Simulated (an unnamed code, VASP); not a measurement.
# Cross-check of TiFe between VASP and the unnamed code, part 2 of 2

Aim: how closely do two programs agree when they are given the same cell, functional and k mesh?  The cell comes out of the VASP series on this material, whose earlier steps may have relaxed, scaled or displaced it; both programs get it as it stands.

VASP 6.6.1 and the unnamed code.

So far: The starting structure; VASP: relaxation of cell and atoms, PBEsol.

### 3. The unnamed code: relaxation of cell and atoms, PBEsol

Level of this step: the unnamed code beside VASP: Kohn-Sham DFT, plane waves, PBEsol (unnamed code).

The unnamed code runs on its default PAW (the set named soft_2) files.

The same cell, functional, mesh and smearing now go to the unnamed code, which takes its cutoff from its data sets.

Contents of input.yaml:

```yaml
crystal:
  lattice:
    - [2.9120113584, 0.0, 0.0]
    - [0.0, 2.9120113584, 0.0]
    - [0.0, 0.0, 2.9120113584]
  atoms:
    - { symbol: Fe, position: [0.0, 0.0, 0.0], spin: 3.0 }
    - { symbol: Ti, position: [0.5, 0.5, 0.5], spin: 1.0 }
hamiltonian:
  xc: pbesol
  pseudopotentials: { kind: paw }
magnetization:
  spin_polarized: true
kpoints:
  mp_grid: { grid: [10, 10, 10] }
scf:
  occupations: { method: methfessel_paxton, width: 0.1 }
relax:
  f_tol: 0.01
  max_steps: 60
  cell: { stress_tol: 0.05 }
output:
  forces: true
  stress: true
  write_density: true
  write_potential: true
  elf: true
  volumetric_format: npy
```

On the command line:

```sh
> dft run input.yaml --threads 4 --pin off --max-ram 9216MiB --backend cpu --events-out ev --progress --plain --runs-dir out
```

Numbers of over 12 decimals in the logs are rounded to 6 here.

The program printed:

```text
Engine: dft, aarch64-unknown-linux-gnu
Pseudopotentials: kind: paw
Pseudopotential: Fe, paw, valence charge 16, recommended cutoff 420 eV (normal), Fe.paw
Pseudopotential: Ti, paw, valence charge 12, recommended cutoff 420 eV (normal), Ti.paw
Functional definition: PBEsol
  exchange = pbesol_x
  correlation = pbesol_c
Crystal: 2 atoms, lattice volume = 24.693 Å³
Basis set: ecut = 420 eV, 461 PW (Γ), exchange–correlation on 40×40×40 points (8 copies of the dense FFT grid, shifted against one another)
Bands: 20, of which v1, the nominal top of the filled ones, is band 14 counted from 1 (13 counted from 0)
Symmetry: 48 space group operations
Space group: Pm-3m (ITA 221), of the structure as read, at distance tolerance 2.9e-5 Å
Magnetic group: BNS 221.92 (UNI 1594), of the structure as read, at distance tolerance 2.9e-5 Å
k-points: 56 of 1000
Non-local potential: Fe, projectors of the file, l = 0: 3, l = 1: 2, l = 2: 3, l = 3: 1
Non-local potential: Ti, projectors of the file, l = 0: 3, l = 1: 2, l = 2: 3, l = 3: 1
PAW form: soft (Blöchl's): semilocal exchange-correlation on the pseudo side does not see the compensation charge
PAW frozen core: Fe, regenerated for the run's functional, and the local potential with it (the file was generated under x = pbe(κ = 0.804, μ = 0.219515), c = pbe(β = 0.066725))
PAW frozen core: Ti, regenerated for the run's functional, and the local potential with it (the file was generated under x = pbe(κ = 0.804, μ = 0.219515), c = pbe(β = 0.066725))
PAW one-centre angular grid: Fe, 590 points (default); XC on 64 Gauss nodes
PAW one-centre angular grid: Ti, 590 points (default); XC on 64 Gauss nodes
Initial density: superposition of atomic densities (chi_scale 0.1, normalization cell)
Starting moments: Σ|m| = 4 μB on 2 of 2 sites
Initial wavefunctions: pseudopotential atomic-orbital guess
Functional: x = pbesol(κ = 0.804, μ = 0.123457), c = pbesol(β = 0.046)
SCF iter   1: F=—  HF=-6922.116994 eV  |F-HF|=—  |Δ(HF+E_count)|=         —  Δρ=1.16e-1 (↑1.16e-1 ↓4.21e-2)  dr2=2.32e0  dr2_m=1.01e0  M=2.124 μB ∫|m|=2.289 μB  β_m=0.30  ethr=3.10e-3  ⟨swp⟩=3.8  Hψ=8315  notcnv=0
Mixer restart at iter 1: flushing history
preconditioner: auto → none  [metal: Δε(μ)=0.016 eV  Ē_g=6.129 eV  σ=0.100 eV  W_gap=0.09  n_scr=6 (ndim 8)  ℏωp=25.9 eV  f_vac=0.000  D(μ)=2.61/eV (n_scr^D=32)  sad-step TF]
SCF iter   2: F=—  HF=-6921.601602 eV  |F-HF|=—  |Δ(HF+E_count)|=   5.15e-1  Δρ=7.30e-2 (↑7.30e-2 ↓4.08e-2)  dr2=6.53e-1  dr2_m=6.45e-1  M=1.909 μB ∫|m|=2.240 μB  β_m=0.51  ethr=3.10e-3  ⟨swp⟩=2.5  Hψ=4437  notcnv=0  defer=82
SCF iter   3: F=—  HF=-6922.851233 eV  |F-HF|=—  |Δ(HF+E_count)|=    1.25e0  Δρ=8.08e-2 (↑8.08e-2 ↓3.93e-2)  dr2=1.49e0  dr2_m=5.15e-1  M=1.194 μB ∫|m|=2.163 μB  β_m=0.45  ethr=2.33e-3  ⟨swp⟩=3.2  Hψ=4887  notcnv=0  defer=82
SCF iter   4: F=—  HF=-6923.160129 eV  |F-HF|=—  |Δ(HF+E_count)|=   3.09e-1  Δρ=3.89e-2 (↑2.96e-2 ↓3.89e-2)  dr2=3.76e-2  dr2_m=2.55e-1  M=0.766 μB ∫|m|=2.155 μB  β_m=0.68  ethr=2.33e-3  ⟨swp⟩=2.7  Hψ=4519  notcnv=0  defer=101
SCF iter   5: F=—  HF=-6923.933154 eV  |F-HF|=—  |Δ(HF+E_count)|=         —  Δρ=9.46e-2 (↑9.46e-2 ↓8.40e-2)  dr2=2.50e-2  dr2_m=1.79e0  M=0.016 μB ∫|m|=0.684 μB  β_m=1.00  ethr=1.34e-4  ⟨swp⟩=2.1  Hψ=4021  notcnv=0  defer=102
Mixer restart at iter 5: flushing history
SCF iter   6: F=—  HF=-6923.745061 eV  |F-HF|=—  |Δ(HF+E_count)|=   1.88e-1  Δρ=3.56e-2 (↑1.15e-2 ↓3.56e-2)  dr2=4.50e-1  dr2_m=3.34e-2  M=0.036 μB ∫|m|=0.442 μB  β_m=0.68  ethr=1.79e-4  ⟨swp⟩=2.5  Hψ=4958  notcnv=0  defer=111
SCF iter   7: F=—  HF=-6924.033912 eV  |F-HF|=—  |Δ(HF+E_count)|=   2.89e-1  Δρ=7.61e-2 (↑7.61e-2 ↓4.44e-2)  dr2=3.03e0  dr2_m=5.84e-2  M=-0.015 μB ∫|m|=0.241 μB  β_m=0.35  ethr=1.79e-4  ⟨swp⟩=3.2  Hψ=5714  notcnv=0  defer=107  recentre
SCF iter   8: F=—  HF=-6923.701114 eV  |F-HF|=—  |Δ(HF+E_count)|=   3.33e-1  Δρ=1.83e-2 (↑5.96e-3 ↓1.83e-2)  dr2=3.30e-2  dr2_m=3.31e-2  M=0.023 μB ∫|m|=0.322 μB  β_m=0.08  ethr=1.79e-4  ⟨swp⟩=3.0  Hψ=5564  notcnv=0  defer=123
SCF iter   9: F=—  HF=-6923.697599 eV  |F-HF|=—  |Δ(HF+E_count)|=   3.51e-3  Δρ=1.10e-2 (↑8.91e-3 ↓1.10e-2)  dr2=1.11e-3  dr2_m=2.21e-2  M=0.017 μB ∫|m|=0.266 μB  β_m=0.33  ethr=1.18e-4  ⟨swp⟩=2.0  Hψ=3473  notcnv=0  defer=116
SCF iter  10: F=—  HF=-6923.699013 eV  |F-HF|=—  |Δ(HF+E_count)|=   1.41e-3  Δρ=1.27e-3 (↑9.99e-4 ↓1.27e-3)  dr2=5.92e-4  dr2_m=3.08e-5  M=0.002 μB ∫|m|=0.007 μB  β_m=0.44  ethr=3.98e-6  ⟨swp⟩=2.1  Hψ=4294  notcnv=0  defer=116
SCF iter  11: F=—  HF=-6923.698799 eV  |F-HF|=—  |Δ(HF+E_count)|=   2.14e-4  Δρ=6.45e-4 (↑2.20e-4 ↓6.45e-4)  dr2=5.37e-5  dr2_m=3.06e-5  M=-0.000 μB ∫|m|=0.013 μB  β_m=0.72  ethr=2.11e-6  ⟨swp⟩=2.6  Hψ=3767  notcnv=0  defer=110
SCF iter  12: F=—  HF=-6923.697076 eV  |F-HF|=—  |Δ(HF+E_count)|=         —  Δρ=5.64e-4 (↑4.68e-4 ↓5.64e-4)  dr2=3.31e-4  dr2_m=2.42e-6  M=-0.000 μB ∫|m|=0.004 μB  β_m=0.72  ethr=1.92e-7  ⟨swp⟩=1.5  Hψ=2608  notcnv=0  defer=110
Mixer restart at iter 12: flushing history
iteration 12: the input's own smearing fills from here on; a Gaussian of 0.1 eV has filled iterations ahead of it
[...]
SCF iter  19: F=—  HF=-6923.697053 eV  |F-HF|=—  |Δ(HF+E_count)|=   4.24e-8  S|Δr|=    0.00e0  Δρ=4.35e-6 (↑4.35e-6 ↓3.15e-6)  dr2=2.31e-9  dr2_m=2.64e-9  M=-0.000 μB ∫|m|=0.000 μB  β_m=0.91  ethr=8.81e-11  ⟨swp⟩=6.7  Hψ=10346  notcnv=0
SCF iter  20: F=—  HF=-6923.697053 eV  |F-HF|=—  |Δ(HF+E_count)|=   5.55e-9  S|Δr|=    0.00e0  Δρ=2.15e-6 (↑2.15e-6 ↓1.66e-6)  dr2=3.06e-9  dr2_m=8.22e-11  M=0.000 μB ∫|m|=0.000 μB  β_m=0.93  ethr=8.25e-12  ⟨swp⟩=6.1  Hψ=9815  notcnv=0
SCF iter  21: F=-6923.697053 eV  HF=-6923.697053 eV  |F-HF|=4.78e-10  |Δ(HF+E_count)|=  9.64e-11  S|Δr|=    0.00e0  Δρ=9.17e-7 (↑6.33e-7 ↓9.17e-7)  dr2=4.67e-10  dr2_m=1.21e-11  M=0.000 μB ∫|m|=0.000 μB  ethr=8.25e-12  ⟨swp⟩=5.2  Hψ=8765  notcnv=0
WARN: the starting moments were not kept: the SCF closed with an absolute magnetisation of 2.7e-5 μB, where they sum to 4 μB in size (2 sites). That is at most 0.1 of that sum. Measured as dr2_m measures the in/out step, that magnetisation stands 5.0e-10 eV from none, at or under the dr2_threshold of 1.0e-7 eV: it is no larger than a step whose dr2_m would equal this threshold. The system may hold no moment; this SCF [...]
SCF 1 converged in 21 iterations: F = -6923.697053 eV  dr2 = 4.67e-10
  greatest PAW one-centre occupation: 1.000 electrons in one spin orbital (limit 2), on the Fe atom at site 0 (counted from 0), in its partial waves of l = 0
relax step   1: F+E_penalty+E_count = -6923.69705252 eV  Δ(F+E_penalty+E_count) = +0.000e0 eV  max|allowed force component| = 3.550e-30 eV/Å  Δτ_max = 0.0000 Å  P = +0.633 GPa  Ω = 24.693 Å³  (21 SCF iters, dr2 threshold 1.00e-7 eV, accepted)
[...]
relax step   2: F+E_penalty+E_count = -6923.69717058 eV  Δ(F+E_penalty+E_count) = -1.181e-4 eV  max|allowed force component| = 5.719e-30 eV/Å  Δτ_max = 0.0000 Å  P = +0.067 GPa  Ω = 24.759 Å³  energy of the carried Pulay correction = -2.512e-5 eV  (11 SCF iters, dr2 threshold 2.00e-7 eV, accepted)
[...]
relax step   3: F+E_penalty+E_count = -6923.69716924 eV  Δ(F+E_penalty+E_count) = +1.338e-6 eV  max|allowed force component| = 5.160e-30 eV/Å  Δτ_max = 0.0000 Å  P = +0.000 GPa  Ω = 24.767 Å³  energy of the carried Pulay correction = -2.807e-5 eV  (9 SCF iters, dr2 threshold 1.11e-8 eV, accepted)
[...]
relax step   4: F+E_penalty+E_count = -6923.69720354 eV  Δ(F+E_penalty+E_count) = -3.430e-5 eV  max|allowed force component| = 9.861e-31 eV/Å  Δτ_max = 0.0000 Å  P = +0.002 GPa  Ω = 24.767 Å³  stress off target by 2.34e-3 GPa  SCF on the basis re-selected at this cell (its energy is not comparable with the rows above)  (5 SCF iters)
basis re-selected at this cell: Δ(F+E_penalty+E_count) = -3.430e-5 eV, ΔP = +0.002 GPa vs the last step (what re-selecting the basis moved, of the pressure what is left beyond the Pulay correction that the steps carried, after the strain that the cell walked since its last selection, with what the two solves' SCF thresholds leave and, on support functions, any second-order correction that the steps lacked; it is no m [...]
SCF converged after 5 iterations
Stability not checked: this state was not tested for a lower state beside it, because cold or Methfessel-Paxton smearing, or corrected tetrahedra, fill the levels in a way that the test cannot read (fill_not_monotonic; see scf.lower_state_search)
Magnetization: -0.0000 μB (14.0000 up, 14.0000 down)
Absolute magnetization: 0.0000 μB (∫|ρ↑−ρ↓|, with the PAW one-centre terms)
Spin contamination: 0.0000 ħ² per cell (⟨S²⟩ above its minimum at these occupations)
Per-site moments (μB) at R_I (Å): [(-9.552087730379133e-6, 1.041304), (4.3377248944979375e-6, 1.041304)]
Free energy (F): -6923.697204 eV
Harris-Foulkes:  -6923.697204 eV  (|F-HF|=9.09e-13)
Internal energy: -6923.696932 eV  (E = F + TS)
E sigma→0 (E₀):  -6923.697136 eV
Entropy (-TS):   -0.000272 eV (-0.136 meV/atom)
Fermi energy:    18.190055 eV
Step filling:    the computed levels leave a gap of 0.0032 eV = 0.0 smearing widths at the electron count; against every level under it full and every level over it empty, smearing changes F+E_penalty+E_count by -0.311 meV and its σ→0 estimate by -0.243 meV
--- Per-component energies (eV) ---
  E_band       = -320.517533
  E_kinetic    = 632.565137
  E_local      = -2853.486836  (includes V_loc(G=0)·N_el)
  E_nonlocal   = 223.496585
  E_hartree    = 1210.303154
  E_xc         = -217.006632
  E_vxc        = -277.184186  (∫ρ·V_xc dr)
  E_paw        = -2356.001994  (= ΣΔE_a)
  E_vpaw       = -466.515477  (= ΣTr[D̂ρ^β])
  E_aug_tail   = 0.000928  (compensation charges beyond the density's cutoff)
  E_ewald      = -3563.885862
  E_core_change = 0.318586  (= ΣΔE_core)
  E_smearing   = -0.000272  (= −TS)
  E_closure    = -0.000000  (closes the sum)
  Σ components = -6923.697204   (vs F -6923.697204, Δ=0.00e0)
--- Forces (eV/Å), atoms counted from 1 ---
  atom   1  Fe    -0.00000000     0.00000000     0.00000000
  atom   2  Ti     0.00000000     0.00000000     0.00000000
  max |Σ_I F_I| component: 1.38e-30 eV/Å
--- Stress (GPa, compression-positive) ---
        0.002336      -0.000000       0.000000
       -0.000000       0.002336       0.000000
        0.000000       0.000000       0.002336
  P = ⅓ Tr σ = 0.0023 GPa (0.023 kbar)
--- Band table (eV; the first three rows and the last of 112) ---
  k-point 0 ↑: bands = [... 10 lower, 14.1674, 17.1096, 17.1096, 17.1096, 19.4961, 19.4961, 21.5555, 21.5555, ... 2 higher]
  k-point 1 ↑: bands = [... 10 lower, 14.2818, 17.0940, 17.0940, 17.1573, 19.3620, 19.5462, 21.2388, 21.2388, ... 2 higher]
  k-point 2 ↑: bands = [... 10 lower, 14.5705, 17.0609, 17.0609, 17.2889, 18.9787, 19.6506, 20.5369, 20.5369, ... 2 higher]
  k-point 55 ↓: bands = [... 10 lower, 15.9519, 16.1345, 16.1345, 16.1345, 18.2393, 18.2393, 21.8786, 21.8786, ... 2 higher]
--- Relaxed structure (3 steps of the walk, 3 accepted, 1 SCFs on fresh bases) ---
  F+E_penalty+E_count = -6923.69720354 eV   max|allowed force component| = 9.861e-31 eV/Å   (the final SCF, on the basis selected at the relaxed cell)
  cell:  # Å, volume = 24.7667 Å³
    - [2.914895, 0, 0]
    - [0, 2.914895, 0.0]
    - [0, 0, 2.914895]
  atoms:
    - { symbol: Fe, position: [0, 0, 0] }
    - { symbol: Ti, position: [0.5, 0.5, 0.5] }
```

The job ended after 7.2 s (4 threads of Arm Neoverse V1, shared host; peak memory 0.36 GiB).

### 4. Differences

Known differences besides the PAW data sets themselves: both relaxations stop at a tolerance, which leaves soft axes loose, and VASP keeps its plane-wave basis; the data sets hold 28 valence electrons in the unnamed code (default PAW (the set named soft_2) files) and 20 in VASP; the cutoff is 420 eV in the unnamed code and 450 eV in VASP; the unnamed code makes its cores anew for this functional, VASP keeps those of its PBE data sets; VASP leaves aspherical gradient terms in its spheres out (LASPH is not set), the unnamed code keeps them; the unnamed code adds a Pulay correction to the stress that steers its cell, VASP none. Total energies have different zeros and are not compared.

The two programs side by side:

```tsv
quantity	unnamed code	VASP	difference
volume (Å³)	24.77	24.67	+0.37 %
edge a after relaxation, in the typed setting (Å)	2.915	2.911	+0.12 %
```

The walks stopped with 0.00 GPa left in the unnamed code and 0.05 GPa in VASP; each walk ends within a tolerance, so the volume difference is uncertain by about these residues over the bulk modulus, most in soft cells.

### 5. What came out

```
difference in volume (relaxation of cell and atoms, PBEsol) : 0.37 %
```

The difference in volume is 0.37 % (relaxation of cell and atoms, PBEsol), within the 1.2 % picked in this series as the mark of a large difference, as far as the stopping tolerances let one tell. Differences of this kind measure data sets and numerical settings, not the functional's error against experiment.

[Lines on the potential files, build, host, timing and source positions are cut from VASP's logs without a mark.]

[Logs are printed without paths, hosts, clocks, repeated set-up lines and the standing remarks that a program may print on its own settings, such as how far it seeks lower states.]

[Hosts, paths, dates, database ids (printed as entryN), source tags and the programs' standing remarks are cut or masked in the printed files.]
